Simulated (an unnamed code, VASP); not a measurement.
# Al8Ga4P12O47 (V_O2) in two plane-wave programs

Wanted: the spread between two codes on one cell, functional and k mesh. Of the first pair: The structure shown is the start of the unnamed-code relaxation below; VASP solves that cell, so the two are compared at the walk's first step.

Calculated with the unnamed code; plane waves, with VASP 6.6.1 beside it; PBEsol.

## (1) Starting point

The cell holds 71 atoms: 8 Al, 4 Ga, 12 P and 47 O. Cell: a = 9.916 Å, b = 9.916 Å, c = 11.035 Å, α = 90.6°, β = 90.6°, γ = 60.3°. It derives from Al2GaP3O12 (Al2GaP3O12 (C2)). Nearest the centre at fractional (0.368, 0.700, 0.372): P18 at 1.58 Å, Ga10 at 1.79 Å, O63 at 2.47 Å, O70 at 2.47 Å, O38 at 2.50 Å, O40 at 2.96 Å, O37 at 2.96 Å, O47 at 3.01 Å.

## (2) the unnamed code: relaxation, PBEsol

The unnamed code runs on its default PAW (the set named soft_2) files.

The two programs are compared at the cell with which this relaxation starts, whose forces are those of its first step.

input.yaml

```yaml
crystal:
  lattice:
    - [8.57541281, -4.97794799, -0.04271801]
    - [8.57541281, 4.97794799, -0.04271801]
    - [-0.08386766, 0.0, 11.03430385]
  atoms:
    - { symbol: Al, position: [0.26871419, 0.50057955, 0.16742231] }
    - { symbol: Al, position: [-0.00057955, 0.23128581, 0.83257769] }
    - { symbol: Ga, position: [0.23343575, 0.26656425, 0.5] }
    - { symbol: P, position: [0.23433128, 0.26566872, 0.0] }
    - { symbol: P, position: [0.26811048, 0.00218213, 0.66739529] }
    - { symbol: P, position: [0.49781787, 0.23188952, 0.33260471] }
    - { symbol: O, position: [0.20745554, 0.45134764, 0.55667821] }
    - { symbol: O, position: [0.44011915, 0.35410255, 0.2316637] }
    - { symbol: O, position: [0.35430687, 0.20588911, 0.89753616] }
    - { symbol: O, position: [0.04865236, 0.29254446, 0.44332179] }
    - { symbol: O, position: [0.14589745, 0.05988085, 0.7683363] }
    - { symbol: O, position: [0.29411089, 0.14569313, 0.10246384] }
    - { symbol: O, position: [0.20848048, 0.4215806, 0.05038338] }
    - { symbol: O, position: [0.42096151, 0.36823072, 0.71622935] }
    - { symbol: O, position: [0.3676206, 0.19960703, 0.37217115] }
    - { symbol: O, position: [0.0784194, 0.29151952, 0.94961662] }
    - { symbol: O, position: [0.13176928, 0.07903849, 0.28377065] }
    - { symbol: O, position: [0.30039297, 0.1323794, 0.62782885] }
    - { symbol: Al, position: [0.26871419, 1.00057955, 0.16742231] }
    - { symbol: Al, position: [-0.00057955, 0.73128581, 0.83257769] }
    - { symbol: Ga, position: [0.23343575, 0.76656425, 0.5] }
    - { symbol: P, position: [0.23433128, 0.76566872, 0.0] }
    - { symbol: P, position: [0.26811048, 0.50218213, 0.66739529] }
    - { symbol: P, position: [0.49781787, 0.73188952, 0.33260471] }
    - { symbol: O, position: [0.20745554, 0.95134764, 0.55667821] }
    - { symbol: O, position: [0.44011915, 0.85410255, 0.2316637] }
    - { symbol: O, position: [0.35430687, 0.70588911, 0.89753616] }
    - { symbol: O, position: [0.04865236, 0.79254446, 0.44332179] }
    - { symbol: O, position: [0.14589745, 0.55988085, 0.7683363] }
    - { symbol: O, position: [0.29411089, 0.64569313, 0.10246384] }
    - { symbol: O, position: [0.20848048, 0.9215806, 0.05038338] }
    - { symbol: O, position: [0.42096151, 0.86823072, 0.71622935] }
    - { symbol: O, position: [0.0784194, 0.79151952, 0.94961662] }
    - { symbol: O, position: [0.13176928, 0.57903849, 0.28377065] }
    - { symbol: O, position: [0.30039297, 0.6323794, 0.62782885] }
    - { symbol: Al, position: [0.76871419, 0.50057955, 0.16742231] }
    - { symbol: Al, position: [0.49942045, 0.23128581, 0.83257769] }
    - { symbol: Ga, position: [0.73343575, 0.26656425, 0.5] }
    - { symbol: P, position: [0.73433128, 0.26566872, 0.0] }
    - { symbol: P, position: [0.76811048, 0.00218213, 0.66739529] }
    - { symbol: P, position: [0.99781787, 0.23188952, 0.33260471] }
    - { symbol: O, position: [0.70745554, 0.45134764, 0.55667821] }
    - { symbol: O, position: [0.94011915, 0.35410255, 0.2316637] }
    - { symbol: O, position: [0.85430687, 0.20588911, 0.89753616] }
    - { symbol: O, position: [0.54865236, 0.29254446, 0.44332179] }
    - { symbol: O, position: [0.64589745, 0.05988085, 0.7683363] }
    - { symbol: O, position: [0.79411089, 0.14569313, 0.10246384] }
    - { symbol: O, position: [0.70848048, 0.4215806, 0.05038338] }
    - { symbol: O, position: [0.92096151, 0.36823072, 0.71622935] }
    - { symbol: O, position: [0.8676206, 0.19960703, 0.37217115] }
    - { symbol: O, position: [0.5784194, 0.29151952, 0.94961662] }
    - { symbol: O, position: [0.63176928, 0.07903849, 0.28377065] }
    - { symbol: O, position: [0.80039297, 0.1323794, 0.62782885] }
    - { symbol: Al, position: [0.76871419, 1.00057955, 0.16742231] }
    - { symbol: Al, position: [0.49942045, 0.73128581, 0.83257769] }
    - { symbol: Ga, position: [0.73343575, 0.76656425, 0.5] }
    - { symbol: P, position: [0.73433128, 0.76566872, 0.0] }
    - { symbol: P, position: [0.76811048, 0.50218213, 0.66739529] }
    - { symbol: P, position: [0.99781787, 0.73188952, 0.33260471] }
    - { symbol: O, position: [0.70745554, 0.95134764, 0.55667821] }
    - { symbol: O, position: [0.94011915, 0.85410255, 0.2316637] }
    - { symbol: O, position: [0.85430687, 0.70588911, 0.89753616] }
    - { symbol: O, position: [0.54865236, 0.79254446, 0.44332179] }
    - { symbol: O, position: [0.64589745, 0.55988085, 0.7683363] }
    - { symbol: O, position: [0.79411089, 0.64569313, 0.10246384] }
    - { symbol: O, position: [0.70848048, 0.9215806, 0.05038338] }
    - { symbol: O, position: [0.92096151, 0.86823072, 0.71622935] }
    - { symbol: O, position: [0.8676206, 0.69960703, 0.37217115] }
    - { symbol: O, position: [0.5784194, 0.79151952, 0.94961662] }
    - { symbol: O, position: [0.63176928, 0.57903849, 0.28377065] }
    - { symbol: O, position: [0.80039297, 0.6323794, 0.62782885] }
  host:
    repeats: [2, 2, 1]
    atoms:
      - { symbol: Al, position: [0.53742837, 1.00115911, 0.16742231] }
      - { symbol: Al, position: [-0.00115911, 0.46257163, 0.83257769] }
      # ... 16 more atoms of the perfect host
basis:
  ecutwfc: 420
  xc_grid: 2
hamiltonian:
  xc: pbesol
kpoints:
  mp_grid: { grid: [1, 1, 1], shift: [0.25, 0.25, 0.25] }
scf:
  occupations: { method: fixed }
  max_iter: 100
output:
  forces: true
  charged_corrections:
    epsilon: [2.54, 2.5, 2.55]
    static_epsilon: [5.26, 4.93, 5.05]
    defect_position: [0.367621, 0.699607, 0.372171]
relax:
  f_tol: 0.02
  max_steps: 80
  random_displacement: { amplitude: 0.05, seed: 1139 }
checkpoint:
  write: "../q0.relax.run"
  compress: false
  write_wavefunctions: true
  write_every: 100000
```

Run with:

```bash
$ dft run input.yaml --threads 4 --pin off --max-ram 7536MiB --backend cpu --events-out ev --progress --plain --runs-dir out
```

Numbers of over 12 decimals in the logs are rounded to 6 here.

What it wrote:

```text
Engine: dft, aarch64-unknown-linux-gnu
Pseudopotentials: kind: paw
Pseudopotential: Al, paw, valence charge 3, recommended cutoff 420 eV (normal), Al.paw
Pseudopotential: Ga, paw, valence charge 13, recommended cutoff 420 eV (normal), Ga.paw
Pseudopotential: P, paw, valence charge 5, recommended cutoff 420 eV (normal), P.paw
Pseudopotential: O, paw, valence charge 6, recommended cutoff 420 eV (normal), O.paw
Functional definition: PBEsol
  exchange = pbesol_x
  correlation = pbesol_c
Crystal: 71 atoms, lattice volume = 942.028 Å³
Basis set: ecut = 420 eV, 18429 PW (Γ), exchange–correlation on 144×144×150 points (8 copies of the dense FFT grid, shifted against one another)
Bands: 280, of which v1, the nominal top of the filled ones, is band 209 counted from 1 (208 counted from 0)
Symmetry: 1 space group operations
k-points: 1
Non-local potential: Al, projectors of the file, l = 0: 2, l = 1: 2, l = 2: 1
Non-local potential: Ga, projectors of the file, l = 0: 2, l = 1: 2, l = 2: 3, l = 3: 1
Non-local potential: P, projectors of the file, l = 0: 2, l = 1: 2, l = 2: 2
Non-local potential: O, projectors of the file, l = 0: 2, l = 1: 2, l = 2: 1
PAW form: soft (Blöchl's): semilocal exchange-correlation on the pseudo side does not see the compensation charge
PAW frozen core: Al, regenerated for the run's functional, and the local potential with it (the file was generated under x = pbe(κ = 0.804, μ = 0.219515), c = pbe(β = 0.066725))
PAW frozen core: Ga, regenerated for the run's functional, and the local potential with it (the file was generated under x = pbe(κ = 0.804, μ = 0.219515), c = pbe(β = 0.066725))
PAW frozen core: P, regenerated for the run's functional, and the local potential with it (the file was generated under x = pbe(κ = 0.804, μ = 0.219515), c = pbe(β = 0.066725))
PAW frozen core: O, regenerated for the run's functional, and the local potential with it (the file was generated under x = pbe(κ = 0.804, μ = 0.219515), c = pbe(β = 0.066725))
PAW one-centre angular grid: Al, 110 points (default); XC on 64 Gauss nodes
PAW one-centre angular grid: Ga, 590 points (default); XC on 64 Gauss nodes
PAW one-centre angular grid: P, 110 points (default); XC on 64 Gauss nodes
PAW one-centre angular grid: O, 110 points (default); XC on 64 Gauss nodes
Initial density: superposition of atomic densities (neutral atoms: chi_scale 0, normalization atom), corrected by the library's trained network
Initial wavefunctions: pseudopotential atomic-orbital guess
Functional: x = pbesol(κ = 0.804, μ = 0.123457), c = pbesol(β = 0.046)
SCF iter   1: F=—  HF=-54462.721732 eV  |F-HF|=—  |Δ(HF+E_count)|=         —  Δρ=1.16e-2  dr2=1.02e0  ethr=1.77e-3  ⟨swp⟩=6.0  Hψ=1012  notcnv=0  defer=69
preconditioner: auto → Resta (q_TF=auto, 2.383 Å⁻¹)  ε∞=3.1  [insulator: Δε(μ)=2.915 eV  Ē_g=16.936 eV  n_scr=212 (ndim 8)  ℏωp=24.7 eV  f_vac=0.142  ε∞_Penn≈3.1]
SCF iter   2: F=—  HF=-54462.443014 eV  |F-HF|=—  |Δ(HF+E_count)|=   2.79e-1  Δρ=1.82e-3  dr2=2.91e-2  ethr=2.44e-4  ⟨swp⟩=3.0  Hψ=434  notcnv=0  defer=69
SCF iter   3: F=—  HF=-54462.442714 eV  |F-HF|=—  |Δ(HF+E_count)|=   2.99e-4  Δρ=8.50e-4  dr2=9.67e-3  ethr=6.96e-6  ⟨swp⟩=3.0  Hψ=366  notcnv=0  defer=69
SCF iter   4: F=—  HF=-54462.442771 eV  |F-HF|=—  |Δ(HF+E_count)|=   5.70e-5  Δρ=5.84e-4  dr2=3.58e-3  ethr=2.31e-6  ⟨swp⟩=3.0  Hψ=415  notcnv=0  defer=69
SCF iter   5: F=—  HF=-54462.442229 eV  |F-HF|=—  |Δ(HF+E_count)|=   5.42e-4  Δρ=1.30e-4  dr2=3.10e-4  ethr=8.56e-7  ⟨swp⟩=3.0  Hψ=405  notcnv=0  defer=69
SCF iter   6: F=—  HF=-54462.442289 eV  |F-HF|=—  |Δ(HF+E_count)|=   6.06e-5  Δρ=4.36e-5  dr2=2.62e-5  ethr=7.42e-8  ⟨swp⟩=3.0  Hψ=350  notcnv=0  defer=69
SCF iter   7: F=-54462.442309 eV  HF=-54462.442310 eV  |F-HF|=9.44e-7  |Δ(HF+E_count)|=   2.05e-5  Δρ=2.24e-5  dr2=4.86e-6  ethr=2.39e-9  ⟨swp⟩=6.0  Hψ=845  notcnv=0
SCF 1 converged in 7 iterations: F = -54462.442309 eV  dr2 = 4.86e-6
  greatest PAW one-centre occupation: 0.996 electrons in one spin orbital (limit 2), on the Ga atom at site 2 (counted from 0), in its partial waves of l = 2
relax step   1: F+E_penalty+E_count = -54462.44230894 eV  Δ(F+E_penalty+E_count) = +0.000e0 eV  max|allowed force component| = 5.321e0 eV/Å  Δτ_max = 0.0000 Å  (7 SCF iters, dr2 threshold 1.00e-5 eV, accepted)
Initial density: handed on by an earlier stage of this run
Initial wavefunctions: those handed on with the density
iter 1 solved again at ethr=2.19e-4 eV; its pass at ethr=3.10e-3 eV (dr2=9.15e-1 eV) is discarded
SCF iter   1: F=—  HF=-54464.773029 eV  |F-HF|=—  |Δ(HF+E_count)|=         —  Δρ=1.50e-2  dr2=9.15e-1  ethr=2.19e-4  ⟨swp⟩=2.0  Hψ=1135  notcnv=0  defer=68
preconditioner: auto → Resta (q_TF=auto, 2.383 Å⁻¹)  ε∞=3.1  [insulator: Δε(μ)=4.000 eV  Ē_g=16.923 eV  n_scr=212 (ndim 8)  ℏωp=24.7 eV  f_vac=0.137  ε∞_Penn≈3.1]
[...]
max |Σ_I F_I| component: 7.05e-5 eV/Å
--- Band table (eV) ---
  k-point 0: bands = [... 205 lower, 2.2514, 2.2790, 2.3229, 2.5966, 7.7285, 8.0717, 8.5688, 8.6928, ... 67 higher]
--- Relaxed structure (9 steps of the walk, 9 accepted, 0 SCFs on fresh bases) ---
  F+E_penalty+E_count = -54465.85097669 eV   max|allowed force component| = 1.533e-2 eV/Å
  atoms:
    - { symbol: Al, position: [0.275830, 0.491497, 0.158823] }
    - { symbol: Al, position: [-0.00268081, 0.227421, 0.830690] }
    - { symbol: Ga, position: [0.232213, 0.267972, 0.498363] }
    - { symbol: P, position: [0.236729, 0.258416, -0.00431417] }
    - { symbol: P, position: [0.266871, 0.00183973, 0.663253] }
    - { symbol: P, position: [0.499193, 0.229061, 0.332362] }
    - { symbol: O, position: [0.210288, 0.452321, 0.551532] }
    - { symbol: O, position: [0.444490, 0.348335, 0.228984] }
    - { symbol: O, position: [0.354494, 0.197820, 0.891990] }
    - { symbol: O, position: [0.046037, 0.295403, 0.443596] }
    - { symbol: O, position: [0.140546, 0.057840, 0.761497] }
    - { symbol: O, position: [0.297661, 0.141288, 0.100501] }
    - { symbol: O, position: [0.213474, 0.415274, 0.041991] }
    - { symbol: O, position: [0.422388, 0.368011, 0.713011] }
    - { symbol: O, position: [0.367968, 0.197738, 0.370765] }
    - { symbol: O, position: [0.080272, 0.282717, 0.948593] }
    - { symbol: O, position: [0.115130, 0.093607, 0.276243] }
    - { symbol: O, position: [0.296201, 0.135403, 0.626812] }
    - { symbol: Al, position: [0.260158, 1.005299, 0.168541] }
    - { symbol: Al, position: [0.00154565, 0.728986, 0.834490] }
    - { symbol: Ga, position: [0.280457, 0.751714, 0.479220] }
    - { symbol: P, position: [0.238599, 0.762006, 6.110786625449643e-5] }
    - { symbol: P, position: [0.274821, 0.504918, 0.658824] }
    - { symbol: P, position: [0.482442, 0.737206, 0.350200] }
    - { symbol: O, position: [0.215352, 0.944800, 0.551419] }
    - { symbol: O, position: [0.415752, 0.859131, 0.248352] }
    - { symbol: O, position: [0.356156, 0.706327, 0.896182] }
    - { symbol: O, position: [0.090738, 0.780286, 0.426137] }
    - { symbol: O, position: [0.151313, 0.571231, 0.759008] }
    - { symbol: O, position: [0.303131, 0.639652, 0.101367] }
    - { symbol: O, position: [0.210595, 0.918301, 0.051030] }
    - { symbol: O, position: [0.420087, 0.872028, 0.715779] }
    - { symbol: O, position: [0.082810, 0.785087, 0.952602] }
    - { symbol: O, position: [0.135966, 0.572107, 0.271694] }
    - { symbol: O, position: [0.319149, 0.623994, 0.612969] }
    - { symbol: Al, position: [0.743267, 0.509987, 0.173743] }
    - { symbol: Al, position: [0.495730, 0.231624, 0.829736] }
    - { symbol: Ga, position: [0.728185, 0.269638, 0.505232] }
    - { symbol: P, position: [0.727784, 0.267799, 0.00109309] }
    - { symbol: P, position: [0.767675, 0.00484275, 0.671155] }
    - { symbol: P, position: [0.985909, 0.240943, 0.334969] }
    - { symbol: O, position: [0.705871, 0.455440, 0.557061] }
[...]
- { symbol: Al, position: [0.771480, 0.998890, 0.169159] }
    - { symbol: Al, position: [0.499166, 0.734847, 0.830894] }
    - { symbol: Ga, position: [0.746597, 0.765131, 0.502315] }
    - { symbol: P, position: [0.733947, 0.764887, 0.0027398] }
    - { symbol: P, position: [0.768707, 0.503622, 0.668356] }
    - { symbol: P, position: [1.015601, 0.726945, 0.328528] }
[...]
- { symbol: O, position: [0.646284, 0.562325, 0.768910] }
    - { symbol: O, position: [0.775637, 0.651571, 0.109160] }
    - { symbol: O, position: [0.711874, 0.919921, 0.051767] }
    - { symbol: O, position: [0.918331, 0.873177, 0.723829] }
    - { symbol: O, position: [0.890113, 0.697103, 0.382610] }
    - { symbol: O, position: [0.579376, 0.796687, 0.945398] }
    - { symbol: O, position: [0.600375, 0.581298, 0.289758] }
    - { symbol: O, position: [0.804760, 0.631888, 0.630375] }
```

Elapsed: 1.8 min, on 4 threads of Arm Neoverse V1, shared host; peak memory 1.8 GiB.

The column dr2 measures how far the density is from self-consistency, as an energy; F and HF (Harris–Foulkes) agree once it is small.

[end of part 1 of 4]

[Lines on the potential files, build, host, timing and source positions are cut from VASP's logs without a mark.]

[Logs are printed without paths, hosts, clocks, repeated set-up lines and the standing remarks that a program may print on its own settings, such as how far it seeks lower states.]

[Hosts, paths, dates, database ids (printed as entryN), source tags and the programs' standing remarks are cut or masked in the printed files.]

[VASP runs that did not converge can be left out without a line of their own.]
